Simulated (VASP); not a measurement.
# Ag3Sb (P-6m2) in VASP: single point with r2SCAN

Aim: the single point of Ag3Sb with r2SCAN.

Program: VASP 6.6.1. These are calculated values, not measurements. Logs are shortened: lines on timing, memory, paths and dates and some standing lists are left out, and cuts for length are marked.

## 1. The cell of the first run

Symmetry: P-6m2, No. 187, hexagonal system. The conventional cell has a = 3.143 Å, b = 3.143 Å, c = 9.616 Å, α = 90.00°, β = 90.00°, γ = 120.00°. Ag (site symmetry -6m2) has 12 Ag at 2.90 to 3.14 Å within 3.8 Å. Ag (site symmetry 3m) has 9 Ag at 2.90 to 3.14 Å and 3 Sb at 3.12 Å within 3.8 Å. Sb (site symmetry -6m2) has 6 Ag at 3.12 Å and 6 Sb at 3.14 Å within 4.1 Å.

## 2. Single point, r2SCAN

POSCAR reads:

```
Ag3Sb
1.0
    3.1431920000      0.0000000000      0.0000000000
   -1.5715960000      2.7220841210      0.0000000000
    0.0000000000      0.0000000000      9.6155610000
Ag Sb
3 1
Direct
    0.0000000000      0.0000000000      0.5000000000
    0.3333333333      0.6666666667      0.2644780000
    0.3333333333      0.6666666667      0.7355220000
    0.0000000000      0.0000000000      0.0000000000
```

INCAR.step1 reads:

```
PREC = Accurate ; ENCUT = 520
ISMEAR = 1 ; SIGMA = 0.1
LREAL = F ; LASPH = T
NELM = 100 ; NBANDS = 27
GGA = PE ; ALGO = Normal
EDIFF = 1E-4 ; LWAVE = T
LCHARG = F
```

INCAR.step2 reads:

```
PREC = Accurate ; ENCUT = 520
EDIFF = 1E-6 ; ISMEAR = 1
SIGMA = 0.1 ; LREAL = F
LASPH = T ; NELM = 100
ALGO = Normal ; ISIF = 2
LWAVE = F ; LCHARG = T
METAGGA = R2SCAN ; LMIXTAU = T
LELF = T ; LVHAR = T
NBANDS = 27 ; ISTART = 1
```

KPOINTS reads:

```
Automatic mesh
0
Gamma
  7 7 2
```

Potentials or basis: VASP PAW PBE potentials, release 64 (Ag, Sb).

The run is started by

```bash
$ cat potpaw_PBE.64/Ag/POTCAR potpaw_PBE.64/Sb/POTCAR > POTCAR
$ cp INCAR.step1 INCAR
$ mpirun -np 1 vasp_std > vasp.out
$ cp INCAR.step2 INCAR
$ mpirun -np 1 vasp_std > vasp.out
```

OUTCAR:

```text
PREC = Accurate
   ENCUT = 520
   EDIFF = 1E-6
   ISMEAR = 1
   LREAL = F
   LASPH = T
   NELM = 100
   ISIF = 2
   METAGGA = R2SCAN
   ISTART = 1

 ion  position               nearest neighbor table
   1  0.000  0.000  0.500-   2 2.90   3 2.90   2 2.90   3 2.90   2 2.90   3 2.90
   2  0.333  0.667  0.264-   1 2.90   1 2.90   1 2.90   4 3.12   4 3.12   4 3.12
   3  0.333  0.667  0.736-   1 2.90   1 2.90   1 2.90   4 3.12   4 3.12   4 3.12
   4  0.000  0.000  0.000-   2 3.12   3 3.12   2 3.12   3 3.12   2 3.12   3 3.12

  LATTYP: Found a hexagonal cell.
 ALAT       =     3.1431920000
 C/A-ratio  =     3.0591707411

  Lattice vectors:

 A1 = (   3.1431920000,   0.0000000000,   0.0000000000)
 A2 = (  -1.5715960000,   2.7220841210,   0.0000000000)
 A3 = (   0.0000000000,   0.0000000000,   9.6155610000)

Analysis of symmetry for initial positions (statically):
=====================================================================
 Subroutine PRICEL returns:
 Original cell was already a primitive cell.

 Routine SETGRP: Setting up the symmetry group for a
 hexagonal supercell.

 Subroutine GETGRP returns: Found 12 space group operations
 (whereof 12 operations were pure point group operations)
 out of a pool of 24 trial point group operations.

The static configuration has the point symmetry D_3h.

Analysis of symmetry for dynamics (positions and initial velocities):
=====================================================================
 Subroutine PRICEL returns:
 Original cell was already a primitive cell.

 Routine SETGRP: Setting up the symmetry group for a
 hexagonal supercell.

 Subroutine GETGRP returns: Found 12 space group operations
 (whereof 12 operations were pure point group operations)
 out of a pool of 24 trial point group operations.

The dynamic configuration has the point symmetry D_3h.

 Subroutine INISYM returns: Found 12 space group operations
 (whereof 12 operations are pure point group operations),
 and found     1 'primitive' translations

----------------------------------------------------------------------------------------

                                     Primitive cell

  volume of cell :      82.2711

  direct lattice vectors                    reciprocal lattice vectors
[... 79 lines left out ...]
   LASPH  =      T    aspherical Exc in radial PAW
   ENCUT  =  520.0 eV  38.22 Ry    6.18 a.u.   5.84  5.84 17.88*2*pi/ulx,y,z
   NELM   =    100;   NELMIN=  2; NELMDL=  0     # of ELM steps
   EDIFF  = 0.1E-05   stopping-criterion for ELM
   LREAL  =      F    real-space projection
   EDIFFG = 0.1E-04   stopping-criterion for IOM
   NSW    =      0    number of steps for IOM
   IBRION =     -1    ionic relax: 0-MD 1-quasi-New 2-CG
   NFREE  =      0    steps in history (QN), initial steepest desc. (CG)
   ISIF   =      2    stress and relaxation
   ISYM   =      2    0-nonsym 1-usesym 2-fastsym
   POTIM  = 0.5000    time-step for ionic-motion
   TEBEG  =    0.0;   TEEND  =   0.0 temperature during run
   PSTRESS=    0.0 pullay stress
   NELECT =      38.0000    total number of electrons
   NUPDOWN=      -1.0000    fix difference up-down
   EMIN   =  10.00;   EMAX   =-10.00  energy-range for DOS
   EFERMI =   0.00;   METHOD = LEGACY
   ISMEAR =     1;   SIGMA  =   0.10  broadening in eV -4-tet -1-fermi 0-gaus
   EFERMI_NEDOS =   21; number of points for ismear=-14 and -15
   IALGO  =     38    algorithm
   IMIX   =      4    mixing-type and parameters
     AMIX     =   0.40;   BMIX     =  1.00
     AMIX_MAG =   1.60;   BMIX_MAG =  1.00
  volume/ion in A,a.u.               =      20.57       138.80
  Fermi-wavevector in a.u.,A,eV,Ry     =   1.265475  2.391402 21.788747  1.601428
  Thomas-Fermi vector in A             =   2.398726
   LORBIT       =      0    0 simple, 1 ext, 2 COOP (PROOUT), +10 PAW based schemes
   METAGGA = R2SCAN    functional components
   LHFCALC =     F    Hartree Fock is set to
   AEXX    =    0.0000 exact exchange contribution
   IVDW    =     0    specifies the selected vdW correction
   LEPSILON=     F    determine dielectric tensor
   LRPA    =     F    only Hartree local field effects (RPA)
 non-spin polarized calculation
 Methfessel and Paxton  Order N= 1 SIGMA  =   0.10
  energy-cutoff  :      520.00
  volume of cell :       82.27
 maximum number of plane-waves:      2230
 NGX is ok and might be reduce to    24
   NGX = 11   NGY = 11   NGZ = 35

 number of electron      37.9999987 magnetization

 Free energy of the ion-electron system (eV)
  ---------------------------------------------------
  ext. energy  EPLUGINS =         0.00000000
  ---------------------------------------------------
  free energy    TOTEN  =       -89.00725219 eV

  energy without entropy =      -88.99965347  energy(sigma->0) =      -89.00471928

 E-fermi :   7.9186     XC(G=0): -11.8691

 val. band max:        7.9140722918   @ k =   0.4286   0.0000   0.5000
 cond. band min:       7.9295636586   @ k =   0.4286   0.1429   0.5000
 fundamental gap:      0.0154913668
 Fermi energy:         7.9186353748

 k-point     1 :       0.0000    0.0000    0.0000
  band No.  band energies     occupation
      1      -5.4731      2.00000
      2       1.2062      2.00000
      3       1.5107      2.00000
      4       1.9350      2.00000
      5       2.5486      2.00000
      6       2.9271      2.00000
[... 469 lines left out ...]
     26      14.1256      0.00000
     27      14.3989      0.00000

------------------------ aborting loop because EDIFF is reached ----------------------------------------

  FORCE on cell =-STRESS in cart. coord.  units (eV):
  Direction    XX          YY          ZZ          XY          YZ          ZX
  --------------------------------------------------------------------------------------
  -------------------------------------------------------------------------------------
  Total       -1.1523533     -1.1523533     -1.1763183      0.0000000     -0.0000000     -0.0000000
  in kB      -22.4413587    -22.4413587    -22.9080626      0.0000000     -0.0000000     -0.0000000
  external PRESSURE =     -22.5969267 kB  Pullay stress =       0.0000000 kB

 VOLUME and BASIS-vectors are now :
 -----------------------------------------------------------------------------
  energy-cutoff  :      520.00
  volume of cell :       82.27
      direct lattice vectors                 reciprocal lattice vectors
     3.143192000  0.000000000  0.000000000     0.318147921  0.183682788  0.000000000
    -1.571596000  2.722084121  0.000000000     0.000000000  0.367365576  0.000000000
     0.000000000  0.000000000  9.615561000     0.000000000  0.000000000  0.103998092

 POSITION                                       TOTAL-FORCE (eV/Angst)
 -----------------------------------------------------------------------------------
      0.00000      0.00000      4.80778        -0.000000     -0.000000      0.000000
     -0.00000      1.81472      2.54310         0.000000     -0.000000      0.164394
     -0.00000      1.81472      7.07246         0.000000     -0.000000     -0.164394
      0.00000      0.00000      0.00000         0.000000      0.000000      0.000000
 -----------------------------------------------------------------------------------
    total drift:                                0.000000     -0.000000     -0.000000

  FREE ENERGIE OF THE ION-ELECTRON SYSTEM (eV)
  ---------------------------------------------------
  free  energy   TOTEN  =       -89.0072521885 eV

  energy  without entropy=      -88.9996534655  energy(sigma->0) =      -89.00471928
```

OUTCAR.step1:

```text
PREC = Accurate
   ENCUT = 520
   ISMEAR = 1
   LREAL = F
[... 699 lines left out ...]
      0.00000      0.00000      4.80778        -0.000000      0.000000      0.000000
     -0.00000      1.81472      2.54310        -0.000000     -0.000000      0.050683
     -0.00000      1.81472      7.07246         0.000000     -0.000000     -0.050683
      0.00000      0.00000      0.00000        -0.000000      0.000000      0.000000
 -----------------------------------------------------------------------------------
    total drift:                                0.000000     -0.000000     -0.000000

  FREE ENERGIE OF THE ION-ELECTRON SYSTEM (eV)
  ---------------------------------------------------
  free  energy   TOTEN  =       -11.7188922531 eV

  energy  without entropy=      -11.7131999526  energy(sigma->0) =      -11.71699482
```

Run time: 4.5 min. Hardware: 1 thread of Intel Xeon 8259CL, shared host; peak memory 0.21 GiB.

Results:

- Free energy: -89.0073 eV
- Pressure: -2.3 GPa
- Largest force: 0.164 eV/Å
- Band gap on the k mesh: zero (bands 19 and 20 overlap by 1.56 eV)

Forces on the atoms (eV/Å):
```
Ag   0.000  0.000  0.000
Ag   0.000  0.000  0.164
Ag   0.000  0.000 -0.164
Sb   0.000  0.000  0.000
```

Caveat: the PAW data sets were made with another functional, which shifts forces and pressure a little; spin-orbit coupling is left out, which moves the levels of the heavy elements.
